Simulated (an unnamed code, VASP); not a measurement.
**Na2S (Fm-3m): VASP beside the unnamed code**

One calculation is typed for both programs; each brings its own data sets. How far apart do they land? Of the first pair: The structure shown is the start of the unnamed-code relaxation below; VASP solves that cell, so the two are compared at the walk's first step.

Calculated with the unnamed code; plane waves, with VASP 6.6.1 beside it; PBE0 form with 28.1 % exact exchange.

## (1) Starting point

It takes space group Fm-3m (No. 225, cubic). The conventional cell has a = 6.567 Å, b = 6.567 Å, c = 6.567 Å, α = 90.00°, β = 90.00°, γ = 90.00°. Nearest to Na lie 4 S at 2.84 Å. S has 8 Na at 2.84 Å nearest. Farther neighbours and most contacts between anions are not listed.

## (2) the unnamed code: relaxation, PBE0 form with 28.1 % exact exchange

The unnamed code runs on its default PAW (the set named soft_2) files.

The two programs are compared at the cell with which this relaxation starts, whose forces are those of its first step.

input.yaml reads:

```yaml
crystal:
  lattice:
    - [0.0, 3.283620283333, 3.283620283333]
    - [3.283620283333, 0.0, 3.283620283333]
    - [3.283620284, 3.283620284, 0.0]
  atoms:
    - { symbol: Na, position: [0.25, 0.25, 0.25] }
    - { symbol: Na, position: [0.75, 0.75, 0.75] }
    - { symbol: S, position: [0.0, 0.0, 0.0] }
basis:
  ecutwfc: 420.0
  ecutrho_ratio: 4
  xc_grid: 2
  fft_grid_basis: typed
  precision: f64
kpoints:
  mp_grid: { grid: [3, 3, 5] }
hamiltonian:
  xc: { exchange: pbe, correlation: pbe, exx: { coeff: 0.281 } }
  pseudopotentials: { kind: paw }
scf:
  max_iter: 80
  occupations: { method: fixed }
relax:
  f_tol: 0.03
  max_steps: 45
output:
  forces: true
checkpoint:
  write: "../host.hrelax.run"
  compress: false
  write_wavefunctions: true
  write_every: 100000
```

Started as:

```
$ dft run input.yaml --threads 32 --pin off --max-ram 84787MiB --backend cuda --events-out ev --progress --plain --runs-dir out --max-vram 78GiB
```

Numbers of over 12 decimals in the logs are rounded to 6 here.

Log:

```text
Warning: crystal.symmetry: narrowed to the stabiliser of the k-point mesh — unitary ops 48 → 4; excluded 44 operations that carry a point of the 3×3×5 mesh (shift [0, 0, 0]) off the mesh (the run samples exactly the mesh kpoints.mp_grid names, as under crystal.symmetry.detect: false, and its converged state has the mesh's symmetry, not the crystal's; ε∞, the Born charges and the force constants of a linear response (
Engine: dft, aarch64-unknown-linux-gnu
Pseudopotentials: kind: paw
Pseudopotential: Na, paw, valence charge 9, recommended cutoff 420 eV (normal), Na.paw
Pseudopotential: S, paw, valence charge 6, recommended cutoff 420 eV (normal), S.paw
Functional definition: unnamed
  parameter a_1 = 0.281
  exchange = (1 - a_1)*pbe_x + a_1*exact_x
  correlation = pbe_c
davidson cushion auto → on  (no smearing: the cushion is to keep the highest requested band from converging to the state above it; pin scf.eigensolver.cushion to override)
device memory: the entry about to start is reckoned to put 0.6 GiB on a device that reports 143.9 GiB free (of which the cap on the GPU budget leaves the run 78.0 GiB)
GPU FFT provider: cuFFT
GPU libraries: cuBLAS 13.8.1, cuFFT 12.4.0, cuSOLVER 12.3.2
Crystal: 3 atoms, lattice volume = 70.809 Å³
Basis set: ecut = 420 eV, 1411 PW (Γ), exchange–correlation on 64×64×64 points (8 copies of the dense FFT grid, shifted against one another)
Bands: 16, of which v1, the nominal top of the filled ones, is band 12 counted from 1 (11 counted from 0)
Symmetry: 4 space group operations
k-points: 16 of 45
Non-local potential: Na, projectors of the file, l = 0: 3, l = 1: 2, l = 2: 1
Non-local potential: S, projectors of the file, l = 0: 2, l = 1: 2, l = 2: 2
PAW form: soft (Blöchl's): semilocal exchange-correlation on the pseudo side does not see the compensation charge
PAW frozen core: Na, regenerated for the run's functional, and the local potential with it (the file was generated under x = pbe(κ = 0.804, μ = 0.219515), c = pbe(β = 0.066725))
PAW frozen core: S, regenerated for the run's functional, and the local potential with it (the file was generated under x = pbe(κ = 0.804, μ = 0.219515), c = pbe(β = 0.066725))
PAW one-centre angular grid: Na, 110 points (default); XC on 64 Gauss nodes
PAW one-centre angular grid: S, 110 points (default); XC on 64 Gauss nodes
Initial density: superposition of atomic densities (neutral atoms: chi_scale 0, normalization atom), corrected by the library's trained network
Initial wavefunctions: pseudopotential atomic-orbital guess
GPU buffer pool allocated for 32768 grid points (all kernels)
GPU transforms: local potential and band sums: pruned to the plane-wave sphere, on 32×32×32
Functional: x = pbe(κ = 0.804, μ = 0.219515), c = pbe(β = 0.066725), warm-up for x = 0.719 pbe(κ = 0.804, μ = 0.219515) + 0.281 exact, c = pbe(β = 0.066725)
SCF iter   1: F=—  HF=-3878.126412 eV  |Δ(HF+E_count)|=         —  Δρ=8.34e-4  dr2=9.43e-4  Hψ=1207
preconditioner: auto → none  [insulator: Δε(μ)=2.427 eV  Ē_g=9.514 eV  n_scr=14 (ndim 8)  ℏωp=12.5 eV  f_vac=0.126]
iter 2 solved again at ethr=2.18e-7 eV; its pass at ethr=3.93e-6 eV (dr2=5.22e-5 eV) is discarded
SCF iter   2: F=—  HF=-3878.126463 eV  |Δ(HF+E_count)|=   5.08e-5  Δρ=2.32e-4  dr2=5.22e-5  Hψ=1477
SCF iter   3: F=—  HF=-3878.126458 eV  |Δ(HF+E_count)|=   4.74e-6  Δρ=8.65e-5  dr2=4.41e-6  Hψ=686
SCF iter   4: F=—  HF=-3878.126467 eV  |Δ(HF+E_count)|=   8.57e-6  Δρ=1.64e-5  dr2=1.19e-7  Hψ=747
SCF iter   5: F=-3878.126467 eV  HF=-3878.126467 eV  |Δ(HF+E_count)|=   1.71e-7  Δρ=4.31e-6  dr2=1.06e-8  Hψ=869
SCF 1 converged in 5 iterations: F = -3878.126467 eV  dr2 = 1.06e-8
  greatest PAW one-centre occupation: 0.999 electrons in one spin orbital (limit 2), on the Na atom at site 1 (counted from 0), in its partial waves of l = 0
device memory: the entry about to start is reckoned to put 1.2 GiB on a device that reports 143.4 GiB free (of which the cap on the GPU budget leaves the run 78.0 GiB)
GPU FFT provider: cuFFT
GPU libraries: cuBLAS 13.8.1, cuFFT 12.4.0, cuSOLVER 12.3.2
Initial density: handed on by an earlier stage of this run
Initial wavefunctions: those handed on with the density
GPU buffer pool allocated for 32768 grid points (all kernels)
GPU transforms: local potential and band sums: pruned to the plane-wave sphere, on 32×32×32
Functional: x = 0.719 pbe(κ = 0.804, μ = 0.219515) + 0.281 exact, c = pbe(β = 0.066725)
Exchange kernel: α = 0.2810, full range, Wigner–Seitz truncation, v(0) = 7348.4199 eV·Å³, q-mesh 3×3×5, nearest image of the exchange supercell L = 13.93 Å, pair-density grid 18×18×18, without the augmentation charges, whose exchange is taken in its separable form by FFT convolution over the k-point mesh (sized by the pseudopotential files, 27×27×27 at the most), smooth part of the exact exchange by density-matrix co
Frozen-core exchange: fock
iter 1 solved again at ethr=4.99e-5 eV; its pass at ethr=1.00e-1 eV (dr2=1.20e-2 eV) is discarded
SCF iter   1: F=—  HF=-3879.799646 eV  |Δ(HF+E_count)|=         —  Δρ=5.53e-3  dr2=1.27e-2  Hψ=1406
preconditioner: auto → none  [insulator: Δε(μ)=4.268 eV  Ē_g=11.979 eV  n_scr=14 (ndim 8)  ℏωp=12.5 eV  f_vac=0.119]
SCF iter   2: F=—  HF=-3879.792385 eV  |Δ(HF+E_count)|=   7.26e-3  Δρ=1.33e-3  dr2=1.86e-3  Hψ=704
SCF iter   3: F=—  HF=-3879.798558 eV  |Δ(HF+E_count)|=   6.17e-3  Δρ=8.76e-4  dr2=5.00e-4  Hψ=780
SCF iter   4: F=—  HF=-3879.798398 eV  |Δ(HF+E_count)|=   1.61e-4  Δρ=1.77e-4  dr2=3.66e-5  Hψ=672
SCF iter   5: F=—  HF=-3879.798497 eV  |Δ(HF+E_count)|=   9.91e-5  Δρ=7.86e-5  dr2=1.21e-5  Hψ=722
SCF iter   6: F=-3879.798495 eV  HF=-3879.798495 eV  |Δ(HF+E_count)|=   1.95e-6  Δρ=1.63e-5  dr2=8.65e-7  Hψ=690
SCF 2 stopped early in 6 iterations: F = -3879.798495 eV  dr2 = 8.65e-7
  Residual-converged pass: ⟨swp⟩=3.0  Hψ=704  notcnv=0  max |occ|·‖R‖ = 4.8e-6 eV (tolerance 6.7e-6 eV)  dr2=8.66e-7  dr2_onsite=6.41e-9  max |Δocc| = 0.0e0
  greatest PAW one-centre occupation: 0.999 electrons in one spin orbital (limit 2), on the Na atom at site 0 (counted from 0), in its partial waves of l = 0
hybrid outer 1: dexx = +7.080e-3 eV, tail = 2.20e-5 eV
GPU FFT provider: cuFFT
GPU libraries: cuBLAS 13.8.1, cuFFT 12.4.0, cuSOLVER 12.3.2
GPU buffer pool allocated for 32768 grid points (all kernels)
GPU transforms: local potential and band sums: pruned to the plane-wave sphere, on 32×32×32
Exchange kernel: α = 0.2810, full range, Wigner–Seitz truncation, v(0) = 7348.4199 eV·Å³, q-mesh 3×3×5, nearest image of the exchange supercell L = 13.93 Å, pair-density grid 18×18×18, without the augmentation charges, whose exchange is taken in its separable form by FFT convolution over the k-point mesh (sized by the pseudopotential files, 27×27×27 at the most), smooth part of the exact exchange by density-matrix co
Frozen-core exchange: fock
SCF iter   1: F=—  HF=-3879.798349 eV  |Δ(HF+E_count)|=         —  Δρ=7.14e-5  dr2=2.52e-6  Hψ=576
preconditioner: auto → none  [insulator: Δε(μ)=4.324 eV  Ē_g=11.981 eV  n_scr=14 (ndim 8)  ℏωp=12.5 eV  f_vac=0.130]
SCF iter   2: F=—  HF=-3879.798349 eV  |Δ(HF+E_count)|=   8.23e-7  Δρ=8.94e-6  dr2=9.07e-8  Hψ=821
SCF iter   3: F=-3879.798349 eV  HF=-3879.798349 eV  |Δ(HF+E_count)|=   3.80e-7  Δρ=8.22e-6  dr2=4.41e-8  Hψ=975
SCF 3 converged in 3 iterations: F = -3879.798349 eV  dr2 = 4.41e-8
  Residual-converged pass: ⟨swp⟩=2.0  Hψ=439  notcnv=0  max |occ|·‖R‖ = 3.2e-6 eV (tolerance 3.3e-6 eV)  dr2=4.41e-8  dr2_onsite=1.20e-8  max |Δocc| = 0.0e0
hybrid outer 2: dexx = +4.240e-7 eV, tail = 1.21e-7 eV, Δε = 3.30e-3 eV (about 3.49e-4 eV left of the loop's levels), ΔF = 8.66e-5 eV/Å (tail 1.00e-3)
relax step   1: F+E_penalty+E_count = -3879.79834887 eV  Δ(F+E_penalty+E_count) = +0.000e0 eV  max|allowed force component| = 1.129e-3 eV/Å  Δτ_max = 0.0000 Å  (14 SCF iters, accepted)
hybrid SCF converged: 2 outer / 9 inner (+5 warm-up), last move |dexx| = 4.24e-7 eV, tail = 1.21e-7 eV
Stability not checked: this state was not tested for a lower state beside it, because the functional holds exact exchange (a hybrid, or Hartree-Fock), whose exchange loop this test does not read (fock_operator; see scf.lower_state_search)
Free energy (F): -3879.798349 eV
Frozen-core exchange: fock
Harris-Foulkes:  -3879.798349 eV  (|F-HF|=4.23e-8)
Internal energy: -3879.798349 eV  (E = F + TS)
E sigma→0 (E₀):  -3879.798349 eV
Fermi energy:    0.733651 eV
--- Per-component energies (eV) ---
  E_band       = -526.517837
  E_kinetic    = 350.161814
  E_local      = -2834.451085  (includes V_loc(G=0)·N_el)
  E_nonlocal   = 258.837772
  E_hartree    = 1028.970216
  E_xc         = -130.717191
  E_vxc        = -140.727908  (∫ρ·V_xc dr)
  E_exx        = -120.632747  (= α·E_x^exact, valence–valence)
  E_paw        = -1053.104308  (= ΣΔE_a)
  E_vpaw       = 22.980489  (= ΣTr[D̂ρ^β])
  E_aug_tail   = -0.000046  (compensation charges beyond the density's cutoff)
  E_ewald      = -1378.690429
  E_core_change = -0.172344  (= ΣΔE_core)
  E_smearing   = -0.000000  (= −TS)
  E_closure    = 0.000000  (closes the sum)
  Σ components = -3879.798349   (vs F -3879.798349, Δ=4.55e-13)
--- Forces (eV/Å), atoms counted from 1 ---
  atom   1  Na    -0.00112853    -0.00112853     0.00111447
  atom   2  Na     0.00112853     0.00112853    -0.00111447
  atom   3  S      0.00000000     0.00000000     0.00000000
  max |Σ_I F_I| component: 1.01e-28 eV/Å
--- Band table (eV; the first three rows and the last of 16) ---
  k-point 0: bands = [... 8 lower, -10.6184, 0.7203, 0.7203, 0.7337, 5.0577, 10.5754]
  k-point 1: bands = [... 8 lower, -10.5295, -0.0545, 0.6652, 0.6652, 6.0910, 10.0663]
  k-point 2: bands = [... 8 lower, -10.3790, -0.9375, 0.5808, 0.5808, 7.3402, 9.3054]
  k-point 15: bands = [... 8 lower, -10.2905, -0.5703, -0.3059, 0.3790, 7.5895, 9.0392]
  guard bands above this table: 2 of the run's 16 bands. The solve was not asked for them (output.publish_guard_bands: true or output.eigenvalues: true publishes all)
--- Relaxed structure (1 steps of the walk, 1 accepted, 0 SCFs on fresh bases) ---
  F+E_penalty+E_count = -3879.79834887 eV   max|allowed force component| = 1.129e-3 eV/Å
  atoms:
    - { symbol: Na, position: [0.25, 0.25, 0.250000] }
    - { symbol: Na, position: [0.750000, 0.750000, 0.750000] }
    - { symbol: S, position: [0.0, 0.0, 0.0] }
```

Elapsed: 2.6 s, on 1 × NVIDIA GB200 (shared by up to 2 runs) with 32 threads of Arm Neoverse V2, shared host; peak memory 1.2 GiB.

Reading the cycles: dr2 is the Hartree energy of the density residual (eV), the measure of convergence; HF is the Harris–Foulkes estimate of the energy, which meets the free energy F at convergence.

## (3) VASP: single point, PBE0 form with 28.1 % exact exchange, start cell, pair 1

The same cell, functional and mesh now go to VASP, with its own data sets.

Lines of VASP's logs that name or quote its potential files are left out.

The run reads the wave functions of an earlier VASP run, which isn't shown here.

INCAR reads:

```
SYSTEM = Na2S
PREC = Accurate
ENCUT = 400
EDIFF = 1E-06
NELM = 100
ISMEAR = 0
SIGMA = 0.01
LREAL = .FALSE.
ALGO = Normal
LHFCALC = .TRUE.
AEXX = 0.281
GGA = PE
LASPH = .TRUE.
NBANDS = 16
PRECFOCK = Fast
LORBIT = 11
LWAVE = .FALSE.
LCHARG = .FALSE.
KPAR = 4
ISIF = 2
```

POSCAR reads:

```
Na2S
1.0
    0.0000000000      3.2836202833      3.2836202833
    3.2836202833      0.0000000000      3.2836202833
    3.2836202840      3.2836202840      0.0000000000
Na S
2 1
Direct
    0.2500289099      0.2500289099      0.2500289099
    0.7499344588      0.7499344588      0.7499344586
    0.0000000000      0.0000000000      0.0000000000
```

KPOINTS reads:

```
Automatic mesh
0
Gamma
3 3 5
0 0 0
```

The projector-augmented-wave data sets are Na_pv and S (PBE family, release 64).

Started as:

```
$ mpirun -np 4 vasp_std
```

Log:

```text
[banner, memory and clock lines left out]
running    4 mpi-ranks, on    1 nodes
 distrk:  each k-point on    1 cores,    4 groups
 distr:  one band on    1 cores,    1 groups

 POSCAR found type information on POSCAR NaS
 POSCAR found :  2 types and       3 ions
 LDA part: xc-table for (Slater+PW92), standard interpolation
|                                                                             |
|           W    W    AA    RRRRR   N    N  II  N    N   GGGG   !!!           |
|           W    W   A  A   R    R  NN   N  II  NN   N  G    G  !!!           |
|           W    W  A    A  R    R  N N  N  II  N N  N  G       !!!           |
|           W WW W  AAAAAA  RRRRR   N  N N  II  N  N N  G  GGG   !            |
|           WW  WW  A    A  R   R   N   NN  II  N   NN  G    G                |
|           W    W  A    A  R    R  N    N  II  N    N   GGGG   !!!           |
|                                                                             |
|     Your reciprocal lattice and k-lattice belong to different lattice       |
|     classes:                                                                |
|                                                                             |
|        The reciprocal lattice is body-centered cubic,                       |
|        whereas your k-lattice is base-centered monoclinic.                  |
|                                                                             |
|     Results are often still useful ...                                      |
|                                                                             |

 found WAVECAR, reading the header
 POSCAR, INCAR and KPOINTS ok, starting setup
 FFT: planning ... GRIDC
 FFT: planning ... GRID_SOFT
 FFT: planning ... GRID
 reading WAVECAR
 the WAVECAR file was read successfully
 initial charge from wavefunction
 entering main loop
       N       E                     dE             d eps       ncg     rms          rms(c)
DAV:   1    -0.127167781709E+02   -0.12717E+02   -0.27219E-01   512   0.504E+00    0.984E-01
DAV:   2    -0.127211953834E+02   -0.44172E-02   -0.24541E-02   584   0.213E+00    0.816E-01
DAV:   3    -0.127204236080E+02    0.77178E-03   -0.19950E-03   664   0.690E-01    0.508E-01
DAV:   4    -0.127202409783E+02    0.18263E-03   -0.29588E-04   672   0.235E-01    0.292E-01
DAV:   5    -0.127202050810E+02    0.35897E-04   -0.62774E-05   640   0.850E-02    0.161E-01
DAV:   6    -0.127201979651E+02    0.71159E-05   -0.12363E-05   552   0.329E-02    0.842E-02
DAV:   7    -0.127201969863E+02    0.97883E-06   -0.33903E-06   528   0.155E-02
   1 F= -.12720197E+02 E0= -.12720197E+02  d E =-.138178E-11
```

[end of part 1 of 2]

[Lines on the potential files, build, host, timing and source positions are cut from VASP's logs without a mark.]

[Logs are printed without paths, hosts, clocks, repeated set-up lines and the standing remarks that a program may print on its own settings, such as how far it seeks lower states.]

[Hosts, paths, dates, database ids (printed as entryN), source tags and the programs' standing remarks are cut or masked in the printed files.]

[VASP runs that did not converge can be left out without a line of their own.]
